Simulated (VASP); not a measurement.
# MnRh (Pm-3m) in VASP: a series of runs, part 2 of 2

VASP 6.6.1. Earlier steps stand in the parts before.

## 3. Single point, PBEsol, collinear spin, ferromagnetic start (15.00 Å³/atom)

This run uses another cell than the first one, of 15.00 Å³/atom.

The input, INCAR:

```
SYSTEM = MnRh
PREC     = Accurate       ! precision mode
ENCUT    = 520            ! plane-wave cutoff, eV
EDIFF    = 1E-7           ! SCF threshold, eV
ISMEAR   = 0              ! smearing method
SIGMA    = 0.15           ! smearing width, eV
LREAL    = .False.        ! projectors in reciprocal space
LASPH    = .True.         ! aspherical terms in the spheres
NELM     = 150            ! most SCF steps
ALGO     = Fast           ! electronic algorithm
ISIF     = 2              ! what is computed and relaxed
LWAVE    = .False.        ! write WAVECAR
LCHARG   = .False.        ! write CHGCAR
ISPIN    = 2              ! spin polarisation
MAGMOM   = 1.75 0.5       ! initial moments
LORBIT   = 11             ! projections on sites
NUPDOWN  = 2.25           ! fixed moment
LMAXMIX  = 4              ! l up to which the mixer works
GGA      = PS             ! functional
NBANDS   = 25             ! bands
```

The input, KPOINTS:

```
Automatic mesh
0
Gamma
  16 16 16
  0 0 0
```

The input, POSCAR:

```
MnRh
1.0
    3.1070944006      0.0000000000      0.0000000000
    0.0000000000      3.1070944006      0.0000000000
    0.0000000000      0.0000000000      3.1070944006
Mn Rh
1 1
Direct
    0.0000000000      0.0000000000      0.0000000000
    0.5000000000      0.5000000000      0.5000000000
```

Potentials or basis: VASP PAW PBE potentials, release 64 (Mn_pv, Rh_pv).

The run is started by

```bash
$ cat potpaw_PBE.64/Mn_pv/POTCAR potpaw_PBE.64/Rh_pv/POTCAR > POTCAR
$ mpirun -np 1 vasp_std > vasp.out
```

OUTCAR:

```text
SYSTEM = MnRh
   PREC = Accurate
   ENCUT = 520
   EDIFF = 1E-7
   ISMEAR = 0
   LREAL = .False.
   LASPH = .True.
   NELM = 150
   ISIF = 2
   ISPIN = 2
   LORBIT = 11
   NUPDOWN = 2.25
   GGA = PS

 ion  position               nearest neighbor table
   1  0.000  0.000  0.000-   2 2.69   2 2.69   2 2.69   2 2.69   2 2.69   2 2.69   2 2.69   2 2.69

   2  0.500  0.500  0.500-   1 2.69   1 2.69   1 2.69   1 2.69   1 2.69   1 2.69   1 2.69   1 2.69

  LATTYP: Found a simple cubic cell.
 ALAT       =     3.1070944006

  Lattice vectors:

 A1 = (   3.1070944006,   0.0000000000,   0.0000000000)
 A2 = (   0.0000000000,   3.1070944006,   0.0000000000)
 A3 = (   0.0000000000,   0.0000000000,   3.1070944006)

Analysis of symmetry for initial positions (statically):
=====================================================================
 Subroutine PRICEL returns:
 Original cell was already a primitive cell.

 Routine SETGRP: Setting up the symmetry group for a
 simple cubic supercell.

 Subroutine GETGRP returns: Found 48 space group operations
 (whereof 48 operations were pure point group operations)
 out of a pool of 48 trial point group operations.

The static configuration has the point symmetry O_h .

Analysis of symmetry for dynamics (positions and initial velocities):
=====================================================================
 Subroutine PRICEL returns:
 Original cell was already a primitive cell.

 Routine SETGRP: Setting up the symmetry group for a
 simple cubic supercell.

 Subroutine GETGRP returns: Found 48 space group operations
 (whereof 48 operations were pure point group operations)
 out of a pool of 48 trial point group operations.

The dynamic configuration has the point symmetry O_h .

Analysis of structural, dynamic, and magnetic symmetry:
=====================================================================
 Subroutine PRICEL returns:
 Original cell was already a primitive cell.

 Routine SETGRP: Setting up the symmetry group for a
 simple cubic supercell.

 Subroutine GETGRP returns: Found 48 space group operations
 (whereof 48 operations were pure point group operations)
 out of a pool of 48 trial point group operations.

The overall configuration has the point symmetry O_h .

 Subroutine INISYM returns: Found 48 space group operations
 (whereof 48 operations are pure point group operations),
 and found     1 'primitive' translations

----------------------------------------------------------------------------------------

                                     Primitive cell

  volume of cell :      29.9960

  direct lattice vectors                    reciprocal lattice vectors
     3.107094401  0.000000000  0.000000000     0.321844100  0.000000000  0.000000000
     0.000000000  3.107094401  0.000000000     0.000000000  0.321844100  0.000000000
     0.000000000  0.000000000  3.107094401     0.000000000  0.000000000  0.321844100

  length of vectors
     3.107094401  3.107094401  3.107094401     0.321844100  0.321844100  0.321844100

  position of ions in fractional coordinates (direct lattice)
     0.000000000  0.000000000  0.000000000
     0.500000000  0.500000000  0.500000000

  ion indices of the primitive-cell ions
   primitive index   ion index
                 1           1
                 2           2

[... 66 lines left out ...]
   LNONCOLLINEAR =      F non collinear calculations
   LSORBIT =      F    spin-orbit coupling
   LASPH  =      T    aspherical Exc in radial PAW
   ENCUT  =  520.0 eV  38.22 Ry    6.18 a.u.   5.78  5.78  5.78*2*pi/ulx,y,z
   NELM   =    150;   NELMIN=  2; NELMDL= -5     # of ELM steps
   EDIFF  = 0.1E-06   stopping-criterion for ELM
   LREAL  =      F    real-space projection
   EDIFFG = 0.1E-05   stopping-criterion for IOM
   NSW    =      0    number of steps for IOM
   IBRION =     -1    ionic relax: 0-MD 1-quasi-New 2-CG
   NFREE  =      0    steps in history (QN), initial steepest desc. (CG)
   ISIF   =      2    stress and relaxation
   ISYM   =      2    0-nonsym 1-usesym 2-fastsym
   POTIM  = 0.5000    time-step for ionic-motion
   TEBEG  =    0.0;   TEEND  =   0.0 temperature during run
   PSTRESS=    0.0 pullay stress
   NELECT =      28.0000    total number of electrons
   NUPDOWN=       2.2500    fix difference up-down
   EMIN   =  10.00;   EMAX   =-10.00  energy-range for DOS
   EFERMI =   0.00;   METHOD = LEGACY
   ISMEAR =     0;   SIGMA  =   0.15  broadening in eV -4-tet -1-fermi 0-gaus
   EFERMI_NEDOS =   21; number of points for ismear=-14 and -15
   IALGO  =     68    algorithm
   IMIX   =      4    mixing-type and parameters
     AMIX     =   0.40;   BMIX     =  1.00
     AMIX_MAG =   1.60;   BMIX_MAG =  1.00
  volume/ion in A,a.u.               =      15.00       101.21
  Fermi-wavevector in a.u.,A,eV,Ry     =   1.599950  3.023467 34.828735  2.559840
  Thomas-Fermi vector in A             =   2.697162
   LORBIT       =     11    0 simple, 1 ext, 2 COOP (PROOUT), +10 PAW based schemes
   GGA     = PS    functional components
   LHFCALC =     F    Hartree Fock is set to
   AEXX    =    0.0000 exact exchange contribution
   IVDW    =     0    specifies the selected vdW correction
   LEPSILON=     F    determine dielectric tensor
   LRPA    =     F    only Hartree local field effects (RPA)
 spin polarized calculation
 RMM-DIIS sequential band-by-band and
 Gauss-broadening in eV      SIGMA  =   0.15
  energy-cutoff  :      520.00
  volume of cell :       30.00
 maximum number of plane-waves:       840
 NGX is ok and might be reduce to    24
   NGX = 11   NGY = 11   NGZ = 11

 number of electron      27.9999983 magnetization       2.2499987

 Free energy of the ion-electron system (eV)
  ---------------------------------------------------
  ext. energy  EPLUGINS =         0.00000000
  ---------------------------------------------------
  free energy    TOTEN  =       -17.09739784 eV

  energy without entropy =      -17.05274489  energy(sigma->0) =      -17.07507136

 E-fermi :   9.0520     XC(G=0): -12.9306

 val. band max:        9.0509513070   @ k =   0.3750   0.3125   0.1875
 cond. band min:       8.1667633885   @ k =   0.1875   0.1250   0.0625
 fundamental gap:     -0.8841879185
 Fermi energy:         8.1647766001

 spin component 1

 k-point     1 :       0.0000    0.0000    0.0000
  band No.  band energies     occupation
      1     -40.6162      1.00000
      2     -40.6162      1.00000
      3     -40.6162      1.00000
      4     -37.5795      1.00000
      5     -37.5795      1.00000
      6     -37.5795      1.00000
[... 661 lines left out ...]
     24      25.7053      0.00000
     25      26.8590      0.00000

 [... further k-points ...]

 spin component 2

 k-point     1 :       0.0000    0.0000    0.0000
  band No.  band energies     occupation
      1     -38.0003      1.00000
      2     -38.0003      1.00000
      3     -38.0003      1.00000
      4     -37.6595      1.00000
      5     -37.6595      1.00000
      6     -37.6595      1.00000
[... 661 lines left out ...]
     24      25.8251      0.00000
     25      27.3309      0.00000

 [... further k-points ...]

------------------------ aborting loop because EDIFF is reached ----------------------------------------

  FORCE on cell =-STRESS in cart. coord.  units (eV):
  Direction    XX          YY          ZZ          XY          YZ          ZX
  --------------------------------------------------------------------------------------
  -------------------------------------------------------------------------------------
  Total       -4.4673336     -4.4673336     -4.4673336      0.0000000     -0.0000000     -0.0000000
  in kB     -238.6138336   -238.6138336   -238.6138336      0.0000000     -0.0000000     -0.0000000
  external PRESSURE =    -238.6138336 kB  Pullay stress =       0.0000000 kB

 VOLUME and BASIS-vectors are now :
 -----------------------------------------------------------------------------
  energy-cutoff  :      520.00
  volume of cell :       30.00
      direct lattice vectors                 reciprocal lattice vectors
     3.107094401  0.000000000  0.000000000     0.321844100  0.000000000  0.000000000
     0.000000000  3.107094401  0.000000000     0.000000000  0.321844100  0.000000000
     0.000000000  0.000000000  3.107094401     0.000000000  0.000000000  0.321844100

 POSITION                                       TOTAL-FORCE (eV/Angst)
 -----------------------------------------------------------------------------------
      0.00000      0.00000      0.00000         0.000000      0.000000      0.000000
      1.55355      1.55355      1.55355         0.000000      0.000000      0.000000
 -----------------------------------------------------------------------------------
    total drift:                                0.000000      0.000000     -0.000000

  FREE ENERGIE OF THE ION-ELECTRON SYSTEM (eV)
  ---------------------------------------------------
  free  energy   TOTEN  =       -17.0973978396 eV

  energy  without entropy=      -17.0527448858  energy(sigma->0) =      -17.07507136

 total charge

# of ion       s       p       d       tot
------------------------------------------
    1        0.322   6.240   4.945  11.507
    2        0.378   6.236   7.043  13.657
--------------------------------------------------
tot          0.701  12.476  11.987  25.164

 magnetization (x)

# of ion       s       p       d       tot
------------------------------------------
    1        0.012   0.006   2.690   2.708
    2       -0.034  -0.027  -0.440  -0.501
--------------------------------------------------
tot         -0.022  -0.020   2.250   2.208
```

Wall time 2.8 min (1 thread of Intel Xeon 8259CL, shared host); peak memory 0.3 GiB.

What came out:

```
Free energy                                           : -17.0974 eV
Pressure                                              : -23.9 GPa
Net moment                                            : 2.25 μB per cell
Site moments                                          : Mn +2.71; Rh -0.50 μB
Valence electrons inside the program's atomic spheres : Mn 11.51; Rh 13.66
```

Caveat: the cell stands under tension; the PAW data sets were made with another functional, which shifts forces and pressure a little; the total moment is fixed, so each spin has its own Fermi level and the state may be an excited one.

## 4. Single point, PBEsol, collinear spin, ferromagnetic start (15.83 Å³/atom)

This run uses another cell than the first one, of 15.83 Å³/atom.

The input, INCAR:

```
SYSTEM = MnRh
  PREC = Accurate
  ENCUT = 520
  EDIFF = 1E-7
  ISMEAR = 0
  SIGMA = 0.15
  LREAL = .False.
  LASPH = .True.
  NELM = 150
  ALGO = Normal
  ISIF = 2
  LWAVE = .False.
  LCHARG = .False.
  ISPIN = 2
  MAGMOM = 2.8 0.8
  LORBIT = 11
  NUPDOWN = 3.6
  LMAXMIX = 4
  GGA = PS
  NBANDS = 25
```

The input, KPOINTS:

```
regular mesh
0
Gamma
  16 16 16
  0 0 0
```

The input, POSCAR:

```
MnRh
1.0
    3.1636511768      0.0000000000      0.0000000000
    0.0000000000      3.1636511768      0.0000000000
    0.0000000000      0.0000000000      3.1636511768
Mn Rh
1 1
Direct
    0.0000000000      0.0000000000      0.0000000000
    0.5000000000      0.5000000000      0.5000000000
```

The run is started by

```bash
$ cat potpaw_PBE.64/Mn_pv/POTCAR potpaw_PBE.64/Rh_pv/POTCAR > POTCAR
$ mpirun -np 1 vasp_std > vasp.out
```

It took 2.7 min on 1 thread of Intel Xeon 8259CL, shared host; peak memory 0.3 GiB.

It converged, with:

```
Free energy                                           : -17.4170 eV
Pressure                                              : -24.3 GPa
Net moment                                            : 3.60 μB per cell
Site moments                                          : Mn +3.52; Rh -0.01 μB
Valence electrons inside the program's atomic spheres : Mn 11.42; Rh 13.63
```

Caveat: the cell stands under tension; the PAW data sets were made with another functional, which shifts forces and pressure a little; the total moment is fixed, so each spin has its own Fermi level and the state may be an excited one.

## 5. Single point, PBEsol, collinear spin, ferromagnetic start (15.00 Å³/atom)

This run uses another cell than the first one, of 15.00 Å³/atom.

The input, INCAR:

```
PREC     = Accurate       # precision mode
ENCUT    = 520            # plane-wave cutoff, eV
EDIFF    = 1E-7           # SCF threshold, eV
ISMEAR   = 0              # smearing method
SIGMA    = 0.15           # smearing width, eV
LREAL    = False          # projectors in reciprocal space
LASPH    = True           # aspherical terms in the spheres
NELM     = 150            # most SCF steps
ALGO     = Normal         # electronic algorithm
ISIF     = 2              # what is computed and relaxed
LWAVE    = False          # write WAVECAR
LCHARG   = False          # write CHGCAR
ISPIN    = 2              # spin polarisation
MAGMOM   = 3.5 1          # initial moments
LORBIT   = 11             # projections on sites
NUPDOWN  = 4.5            # fixed moment
LMAXMIX  = 4              # l up to which the mixer works
GGA      = PS             # functional
NBANDS   = 25             # bands
```

The input, KPOINTS:

```
Automatic mesh
0
Gamma
  16 16 16
```

The input, POSCAR:

```
MnRh
1.0
    3.1070944006      0.0000000000      0.0000000000
    0.0000000000      3.1070944006      0.0000000000
    0.0000000000      0.0000000000      3.1070944006
Mn Rh
1 1
Direct
    0.0000000000      0.0000000000      0.0000000000
    0.5000000000      0.5000000000      0.5000000000
```

The run is started by

```bash
$ cat potpaw_PBE.64/Mn_pv/POTCAR potpaw_PBE.64/Rh_pv/POTCAR > POTCAR
$ mpirun -np 1 vasp_std > vasp.out
```

Run time: 4 min. Hardware: 1 thread of Intel Xeon 8259CL, shared host; peak memory 0.29 GiB.

Results (log left out):

* Free energy: -17.7390 eV
* Pressure: -15.6 GPa
* Net moment: 4.50 μB per cell
* Site moments: Mn +3.71; Rh +0.61 μB
* Valence electrons inside the program's atomic spheres: Mn 11.48; Rh 13.73

Caveat: the cell stands under tension; the PAW data sets were made with another functional, which shifts forces and pressure a little; the total moment is fixed, so each spin has its own Fermi level and the state may be an excited one.

## 6. Single point, PBEsol, collinear spin, ferromagnetic start (15.00 Å³/atom)

This run uses another cell than the first one, of 15.00 Å³/atom.

The input, INCAR:

```
ALGO = Fast
EDIFF = 1E-6
ENCUT = 520
GGA = PS
ISIF = 2
ISMEAR = 0
ISPIN = 2
LASPH = T
LCHARG = T
LELF = T
LMAXMIX = 4
LORBIT = 11
LREAL = F
LVHAR = T
LWAVE = F
MAGMOM = 0.7 0.2
NBANDS = 25
NELM = 150
NUPDOWN = 0.9
PREC = Accurate
SIGMA = 0.15
```

The input, KPOINTS:

```
k-points
0
Gamma
  16 16 16
```

POSCAR is that of step 5.

Potentials or basis: VASP PAW PBE potentials, release 64 (Mn_pv, Rh_pv).

The run is started by

```bash
$ cat potpaw_PBE.64/Mn_pv/POTCAR potpaw_PBE.64/Rh_pv/POTCAR > POTCAR
$ mpirun -np 1 vasp_std > vasp.out
```

Run time: 4.6 min. Hardware: 1 thread of Intel Xeon 8259CL, shared host; peak memory 0.3 GiB.

The run converged. Its results:

```
Free energy                                           : -16.5586 eV
Pressure                                              : -30.0 GPa
Net moment                                            : 0.90 μB per cell
Site moments                                          : Mn +1.36; Rh -0.47 μB
Valence electrons inside the program's atomic spheres : Mn 11.52; Rh 13.63
```

Caveat: the cell stands under tension; the PAW data sets were made with another functional, which shifts forces and pressure a little; the total moment is fixed, so each spin has its own Fermi level and the state may be an excited one.

## 7. The runs side by side

```tsv
fixed moment (μB)	cell	pressure (GPa)	moment (μB)
3.6	a = 3.048 Å, 2 atoms	-13.3	3.60
2.25	a = 3.107 Å, 2 atoms	-23.9	2.25
3.6	a = 3.164 Å, 2 atoms	-24.3	3.60
4.5	a = 3.107 Å, 2 atoms	-15.6	4.50
0.9	a = 3.107 Å, 2 atoms	-30.0	0.90
```

Alike in all rows: task single point; level PBEsol; potentials or basis VASP PAW PBE potentials, release 64 (Mn_pv, Rh_pv); spin collinear, ferromagnetic start; k mesh 16 × 16 × 16; cutoff (eV) 520; smearing gaussian 0.15 eV.

Caveats: the cell stands under tension; the PAW data sets were made with another functional, which shifts forces and pressure a little; the total moment is fixed, so each spin has its own Fermi level and the state may be an excited one.

Absolute energies hang on the potentials; compare differences alone.
